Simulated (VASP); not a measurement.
# Al16N15 (a cell with a defect) (V_N) in VASP: single point with HSE06

Aim: the single point of Al16N15 (a cell with a defect) (V_N) with HSE06.

Program: VASP 6.6.1. These are calculated values, not measurements. Logs are shortened: lines on timing, memory, paths and dates and some standing lists are left out, and cuts for length are marked.

## Step 1: The cell of the first run

The cell holds a defect, 31 atoms: a = 6.227 Å, b = 6.227 Å, c = 9.967 Å, α = 90.00°, β = 90.00°, γ = 120.00°.

## Step 2: Single point, HSE06

File POSCAR:

```
Al16N15
1.0
    6.2272146276      0.0000000575      0.0000000000
   -3.1136073635      5.3929260336      0.0000000000
    0.0000000000      0.0000000000      9.9673533283
Al N
16 15
Direct
    0.3317580793      0.1657107586      0.2502905093
    0.1677874687      0.3301663711      0.5016394535
    0.3325431752      0.1663767051      0.7500940187
    0.1656598491      0.3325970741      0.9991240010
    0.3321990709      0.6628074730      0.2485415943
    0.1723826699      0.8352211528      0.4995942381
    0.3309551121      0.6642104997      0.7503390172
    0.1656633490      0.8332125681      0.9998699877
    0.8355769344      0.1664625531      0.2487100465
    0.6629890660      0.3261057066      0.4996841117
    0.8338661739      0.1666634200      0.7502550856
    0.6650157995      0.3324627494      0.9998869942
    0.8323369989      0.6655204961      0.2426656008
    0.6634148470      0.8341430211      0.5009807381
    0.8326203407      0.6658735865      0.7510638057
    0.6651924190      0.8332770200      0.9990601143
    0.3338062796      0.1642405076      0.4403481350
    0.1678048195      0.3304847365      0.1895852420
    0.3315376559      0.1667704610      0.9401331837
    0.1671292968      0.3310362638      0.6901984487
    0.3309627128      0.6629398837      0.4389696353
    0.1668211945      0.8305036527      0.1932172870
    0.3308391808      0.6680507043      0.9403333224
    0.1651257254      0.8308356900      0.6875477472
    0.8348281853      0.1668329973      0.4391948274
    0.6664490038      0.3306079331      0.1931410053
    0.8303067949      0.1675702362      0.9402625885
    0.6685840245      0.3338748301      0.6877033540
    0.6677463083      0.8318819177      0.1913994120
    0.8310146184      0.6672255198      0.9411564444
    0.6667659680      0.8300640092      0.6888830480
```

File INCAR.step1:

```
ALGO = Normal
EDIFF = 1E-5
ENCUT = 520
GGA = PE
ISIF = 2
ISMEAR = 0
LASPH = True
LCHARG = False
LREAL = Auto
LUSENCCL = False
LWAVE = True
NBANDS = 82
NELECT = 122.0
NELM = 80
PREC = Accurate
SIGMA = 0.01
```

File INCAR.step2:

```
ALGO = Normal
EDIFF = 1E-6
ENCUT = 520
GGA = PE
HFSCREEN = 0.2079
ISIF = 2
ISMEAR = 0
ISTART = 1
LASPH = True
LCHARG = False
LHFCALC = True
LREAL = Auto
LUSENCCL = False
LWAVE = False
NBANDS = 82
NELECT = 122.0
NELM = 80
PREC = Accurate
PRECFOCK = Fast
SIGMA = 0.01
```

File KPOINTS:

```
Automatic mesh
0
Gamma
  1 1 1
  0.25 0.25 0.25
```

Potentials or basis: VASP PAW PBE potentials, release 64 (Al, N).

Started as:

```
$ cat potpaw_PBE.64/Al/POTCAR potpaw_PBE.64/N/POTCAR > POTCAR
$ cp INCAR.step1 INCAR
$ mpirun -np 1 vasp_std > vasp.out
$ cp INCAR.step2 INCAR
$ mpirun -np 1 vasp_std > vasp.out
```

OUTCAR:

```text
EDIFF = 1E-6
   ENCUT = 520
   GGA = PE
   HFSCREEN = 0.2079
   ISIF = 2
   ISMEAR = 0
   ISTART = 1
   LASPH = True
   LHFCALC = True
   LREAL = Auto
   NELECT = 122.0
   NELM = 80
   PREC = Accurate
   PRECFOCK = Fast

 ion  position               nearest neighbor table
   1  0.332  0.166  0.250-  18 1.87  26 1.89  17 1.89  22 1.90   6 3.06  10 3.06   2 3.07   8 3.07
                            12 3.08   4 3.08   9 3.09   5 3.09  13 3.11  13 3.12   5 3.13   9 3.14
   2  0.168  0.330  0.502-  20 1.88  17 1.89  21 1.90  25 1.90   3 3.05  11 3.06   7 3.06   1 3.07
                             9 3.09   5 3.10  10 3.10   6 3.10  14 3.11  14 3.12   6 3.13  10 3.13
   3  0.333  0.166  0.750-  20 1.88  19 1.89  24 1.91  28 1.92   2 3.05   4 3.06  10 3.07  12 3.07
                             6 3.07   8 3.07   7 3.11  11 3.11  15 3.11  15 3.11  11 3.12   7 3.12
   4  0.166  0.333  0.999-  19 1.88  18 1.90  27 1.90  23 1.90   7 3.06   5 3.06  11 3.06   9 3.06
                             3 3.06   1 3.08   8 3.11  12 3.11  16 3.11  16 3.11  12 3.12   8 3.12
   5  0.332  0.663  0.249-  22 1.88  18 1.89  29 1.90  21 1.90   4 3.06  16 3.07   8 3.07   6 3.08
                            14 3.09   9 3.09   1 3.09   2 3.10  13 3.11  13 3.12   1 3.13   9 3.14
   6  0.172  0.835  0.500-  17 1.87  24 1.87  21 1.88  10 3.06   1 3.06  14 3.06   7 3.07   3 3.07
                             5 3.08   2 3.10  15 3.10   2 3.13  13 3.15  14 3.17  10 3.17
   7  0.331  0.664  0.750-  23 1.89  20 1.89  24 1.90  31 1.91   4 3.06   2 3.06  14 3.06  16 3.07
                             6 3.07   8 3.07  11 3.10   3 3.11  15 3.11  15 3.12   3 3.12  11 3.13
   8  0.166  0.833  1.000-  23 1.88  19 1.89  30 1.90  22 1.93  13 3.01  15 3.06   3 3.07   7 3.07
                             5 3.07   1 3.07  12 3.11   4 3.11  16 3.11  16 3.12   4 3.12  12 3.12
   9  0.836  0.166  0.249-  26 1.88  18 1.89  29 1.89  25 1.90   4 3.06  16 3.07  12 3.07  10 3.08
[... 16 lines left out ...]
  18  0.168  0.330  0.190-   1 1.87   5 1.89   9 1.89   4 1.90
  19  0.332  0.167  0.940-   4 1.88   3 1.89  12 1.89   8 1.89
  20  0.167  0.331  0.690-   3 1.88   2 1.88   7 1.89  11 1.89
  21  0.331  0.663  0.439-   6 1.88  14 1.90   5 1.90   2 1.90
  22  0.167  0.831  0.193-  13 1.87   5 1.88   1 1.90   8 1.93
  23  0.331  0.668  0.940-   8 1.88   7 1.89  16 1.90   4 1.90
  24  0.165  0.831  0.688-   6 1.87   7 1.90  15 1.90   3 1.91
  25  0.835  0.167  0.439-  10 1.89  14 1.90   9 1.90   2 1.90
  26  0.666  0.331  0.193-  13 1.87   9 1.88   1 1.89  12 1.93
  27  0.830  0.168  0.940-  12 1.88  11 1.89  16 1.90   4 1.90
  28  0.669  0.334  0.688-  10 1.87  11 1.90  15 1.90   3 1.92
  29  0.668  0.832  0.191-  13 1.86   9 1.89   5 1.90  16 1.92
  30  0.831  0.667  0.941-  16 1.88  15 1.89   8 1.90  12 1.90
  31  0.667  0.830  0.689-  14 1.87  15 1.88   7 1.91  11 1.92

  LATTYP: Found a hexagonal cell.
 ALAT       =     6.2272146276
 C/A-ratio  =     1.6006118183

  Lattice vectors:

 A1 = (   6.2272146276,   0.0000000575,   0.0000000000)
 A2 = (  -3.1136073635,   5.3929260336,   0.0000000000)
 A3 = (   0.0000000000,   0.0000000000,   9.9673533283)

Analysis of symmetry for initial positions (statically):
=====================================================================
 Subroutine PRICEL returns:
 Original cell was already a primitive cell.

 Routine SETGRP: Setting up the symmetry group for a
 hexagonal supercell.

 Subroutine GETGRP returns: Found  1 space group operations
 (whereof  1 operations were pure point group operations)
 out of a pool of 24 trial point group operations.

The static configuration has the point symmetry C_1 .

Analysis of symmetry for dynamics (positions and initial velocities):
=====================================================================
 Subroutine PRICEL returns:
 Original cell was already a primitive cell.

 Routine SETGRP: Setting up the symmetry group for a
 hexagonal supercell.

 Subroutine GETGRP returns: Found  1 space group operations
 (whereof  1 operations were pure point group operations)
 out of a pool of 24 trial point group operations.

The dynamic configuration has the point symmetry C_1 .

 Subroutine INISYM returns: Found  1 space group operations
 (whereof  1 operations are pure point group operations),
 and found     1 'primitive' translations

----------------------------------------------------------------------------------------

                                     Primitive cell

  volume of cell :     334.7327

  direct lattice vectors                    reciprocal lattice vectors
     6.227214628  0.000000057  0.000000000     0.160585439  0.092714048 -0.000000000
    -3.113607363  5.392926034  0.000000000    -0.000000002  0.185428094  0.000000000
     0.000000000  0.000000000  9.967353328     0.000000000 -0.000000000  0.100327536

  length of vectors
[... 72 lines left out ...]

Automatic generation of k-mesh.
 Grid dimensions read from file:
 generate k-points for:    1    1    1

 Generating k-lattice:

  Cartesian coordinates                     Fractional coordinates (reciprocal lattice)
     0.160585439  0.092714048 -0.000000000     1.000000000  0.000000000  0.000000000
    -0.000000002  0.185428094  0.000000000    -0.000000000  1.000000000  0.000000000
     0.000000000 -0.000000000  0.100327536     0.000000000  0.000000000  1.000000000

  Length of vectors
     0.185428094  0.185428094  0.100327536

  Shift w.r.t. Gamma in fractional coordinates (k-lattice)
     0.250000000  0.250000000  0.250000000

 Subroutine IBZKPT returns following result:
 ===========================================

 Found      6 irreducible k-points:

 Following reciprocal coordinates:
            Coordinates               Weight
  0.250000  0.250000  0.250000      2.000000
 -0.250000  0.500000  0.250000      2.000000
  0.500000  0.250000  0.250000      2.000000
 -0.250000 -0.250000  0.250000      2.000000
  0.250000  0.500000  0.250000      2.000000
  0.500000 -0.250000  0.250000      2.000000
   k-points           NKPTS =      6   k-points in BZ     NKDIM =     12   number of bands    NBANDS=     82
   number of dos      NEDOS =    301   number of ions     NIONS =     31
   total plane-waves  NPLWV = 184320
   dimension x,y,z NGX =    48 NGY =   48 NGZ =   80
   dimension x,y,z NGXF=    96 NGYF=   96 NGZF=  160
   ions per type =              16  15
   NGX,Y,Z   is equivalent  to a cutoff of  12.81, 12.81, 13.34 a.u.
   NGXF,Y,Z  is equivalent  to a cutoff of  25.63, 25.63, 26.69 a.u.
 SYSTEM =  unknown system
   PREC   = accura    normal or accurate (medium, high low for compatibility)
   ISTART =      1    job   : 0-new  1-cont  2-samecut
   ICHARG =      0    charge: 1-file 2-atom 10-const
   ISPIN  =      1    spin polarized calculation?
   LNONCOLLINEAR =      F non collinear calculations
   LSORBIT =      F    spin-orbit coupling
   LASPH  =      T    aspherical Exc in radial PAW
   ENCUT  =  520.0 eV  38.22 Ry    6.18 a.u.  11.58 11.58 18.53*2*pi/ulx,y,z
   NELM   =     80;   NELMIN=  2; NELMDL=  0     # of ELM steps
   EDIFF  = 0.1E-05   stopping-criterion for ELM
   LREAL  =      T    real-space projection
   EDIFFG = 0.1E-04   stopping-criterion for IOM
   NSW    =      0    number of steps for IOM
   IBRION =     -1    ionic relax: 0-MD 1-quasi-New 2-CG
   NFREE  =      0    steps in history (QN), initial steepest desc. (CG)
   ISIF   =      2    stress and relaxation
   ISYM   =      3    0-nonsym 1-usesym 2-fastsym
   POTIM  = 0.5000    time-step for ionic-motion
   TEBEG  =    0.0;   TEEND  =   0.0 temperature during run
   PSTRESS=    0.0 pullay stress
   NELECT =     122.0000    total number of electrons
   NUPDOWN=      -1.0000    fix difference up-down
   EMIN   =  10.00;   EMAX   =-10.00  energy-range for DOS
   EFERMI =   0.00;   METHOD = LEGACY
   ISMEAR =     0;   SIGMA  =   0.01  broadening in eV -4-tet -1-fermi 0-gaus
   EFERMI_NEDOS =   21; number of points for ismear=-14 and -15
   IALGO  =     38    algorithm
   IMIX   =      1    mixing-type and parameters
     AMIX     =   0.40;   BMIX     =  1.00
     AMIX_MAG =   1.60;   BMIX_MAG =  1.00
  volume/ion in A,a.u.               =      10.80        72.87
  Fermi-wavevector in a.u.,A,eV,Ry     =   1.169397  2.209840 18.605829  1.367490
  Thomas-Fermi vector in A             =   2.305871
   LORBIT       =      0    0 simple, 1 ext, 2 COOP (PROOUT), +10 PAW based schemes
   GGA     = PE    functional components
   LHFCALC =     T    Hartree Fock is set to
   PRECFOCK=fast      Normal, Fast or Accurate (Low or Medium for compatibility)
   ENCUT4O =  -1.0   cutoff for four orbital integrals eV
   NKREDX  =     1    reduce k-point grid by
   NKREDY  =     1    reduce k-point grid by
   NKREDZ  =     1    reduce k-point grid by
   AEXX    =    0.2500 exact exchange contribution
   HFSCREEN=    0.2079 screening length (either q_TF or 0.3 A-1)
   HFSCREENC=   0.2079 screening length for correlation (either q_TF or 0.3 A-1)
   ENCUTFOCK=  -1.0 apply spherical cutoff to Coloumb kernel
   IVDW    =     0    specifies the selected vdW correction
   LEPSILON=     F    determine dielectric tensor
   LRPA    =     F    only Hartree local field effects (RPA)
 non-spin polarized calculation
 Gauss-broadening in eV      SIGMA  =   0.01
  energy-cutoff  :      520.00
  volume of cell :      334.73
 maximum number of plane-waves:      9013
 NGX is ok and might be reduce to    48
  NGX = 28; NGY = 28; NGZ = 42

 number of electron     121.9999993 magnetization

 Free energy of the ion-electron system (eV)
  ---------------------------------------------------
  ext. energy  EPLUGINS =         0.00000000
  ---------------------------------------------------
  free energy    TOTEN  =      -274.59029924 eV

  energy without entropy =     -274.59029924  energy(sigma->0) =     -274.59029924

 E-fermi :   5.7888     XC(G=0):  -8.8873

 val. band max:        5.7296533740   @ k =  -0.2500   0.5000   0.2500
 cond. band min:       9.6870018633   @ k =   0.2500   0.2500   0.2500
 fundamental gap:      3.9573484893
 Fermi energy:         5.7887693310

 k-point     1 :       0.2500    0.2500    0.2500
  band No.  band energies     occupation
      1     -10.9211      2.00000
      2     -10.5101      2.00000
      3     -10.2950      2.00000
      4     -10.1526      2.00000
      5      -9.9036      2.00000
      6      -9.8850      2.00000
[... 445 lines left out ...]
     72      13.4014      0.00000
     73      13.5877      0.00000
 [bands above 73 left out]

------------------------ aborting loop because EDIFF is reached ----------------------------------------

  FORCE on cell =-STRESS in cart. coord.  units (eV):
  Direction    XX          YY          ZZ          XY          YZ          ZX
  --------------------------------------------------------------------------------------
  -------------------------------------------------------------------------------------
  Total      -19.2654439    -16.8706794    -11.6686699      2.0953723     -0.0590456      0.1412788
  in kB      -92.2128509    -80.7504593    -55.8513637     10.0293695     -0.2826183      0.6762223
  external PRESSURE =     -76.2715580 kB  Pullay stress =       0.0000000 kB

 VOLUME and BASIS-vectors are now :
 -----------------------------------------------------------------------------
  energy-cutoff  :      520.00
  volume of cell :      334.73
      direct lattice vectors                 reciprocal lattice vectors
     6.227214628  0.000000057  0.000000000     0.160585439  0.092714048 -0.000000000
    -3.113607363  5.392926034  0.000000000    -0.000000002  0.185428094  0.000000000
     0.000000000  0.000000000  9.967353328     0.000000000 -0.000000000  0.100327536

 POSITION                                       TOTAL-FORCE (eV/Angst)
 -----------------------------------------------------------------------------------
      1.54997      0.89367      2.49473         0.120586     -0.073168     -0.156036
      0.01684      1.78056      5.00002        -0.258254      0.144425      0.026656
      1.55279      0.89726      7.47645         0.112810     -0.060765      0.054230
     -0.00398      1.79367      9.95862        -0.118302      0.071124      0.001997
      0.00495      3.57447      2.47730         0.120537     -0.065536      0.056584
     -1.52709      4.50429      4.97963         0.213511     -0.140235      0.174084
[... 23 lines left out ...]
      3.09743      3.59830      9.38084         0.180670     -0.101751     -0.008398
      1.56760      4.47647      6.86634        -0.088205      0.120162     -0.134428
 -----------------------------------------------------------------------------------
    total drift:                               -0.000065     -0.000571      0.019247

  FREE ENERGIE OF THE ION-ELECTRON SYSTEM (eV)
  ---------------------------------------------------
  free  energy   TOTEN  =      -274.5902992408 eV

  energy  without entropy=     -274.5902992408  energy(sigma->0) =     -274.59029924
```

Run time: 20 min. Hardware: 1 × NVIDIA H100 80GB with 1 thread of AMD EPYC 7R13 (Zen 3), shared host; peak memory 1.4 GiB.

Results:

```yaml
Free_energy: -274.5903 eV
Largest_force: 0.317 eV/Å
```

Forces in eV/Å, atoms in the order of the input:
```
Al   0.121 -0.073 -0.156
Al  -0.258  0.144  0.027
Al   0.113 -0.061  0.054
Al  -0.118  0.071  0.002
Al   0.121 -0.066  0.057
Al   0.214 -0.140  0.174
Al   0.098 -0.068  0.019
Al  -0.101  0.070  0.002
Al   0.103 -0.052  0.058
Al   0.237 -0.125  0.169
Al   0.102 -0.053  0.016
Al  -0.122  0.060 -0.006
Al   0.146 -0.104 -0.195
Al  -0.264  0.164 -0.061
Al   0.124 -0.059  0.026
Al  -0.125  0.075 -0.031
N   -0.127  0.078 -0.148
N   -0.172  0.099  0.020
N    0.186 -0.112 -0.014
N   -0.155  0.085 -0.040
N    0.205  0.101  0.089
N   -0.202  0.107 -0.034
N    0.202 -0.112 -0.015
N   -0.163  0.044 -0.015
N    0.018 -0.214  0.075
N   -0.125  0.175 -0.017
N    0.204 -0.135 -0.020
N   -0.173  0.062 -0.043
N   -0.179  0.020  0.150
N    0.181 -0.102 -0.008
N   -0.088  0.120 -0.134
```

Caveat: the k points lie up to 1.17 Å⁻¹ apart; the cell carries a net charge on a neutralising background, which shifts energy and pressure; the cell is charged against a uniform background, so pressure and absolute levels hang on convention; the PAW data sets were made with another functional, which shifts forces and pressure a little.
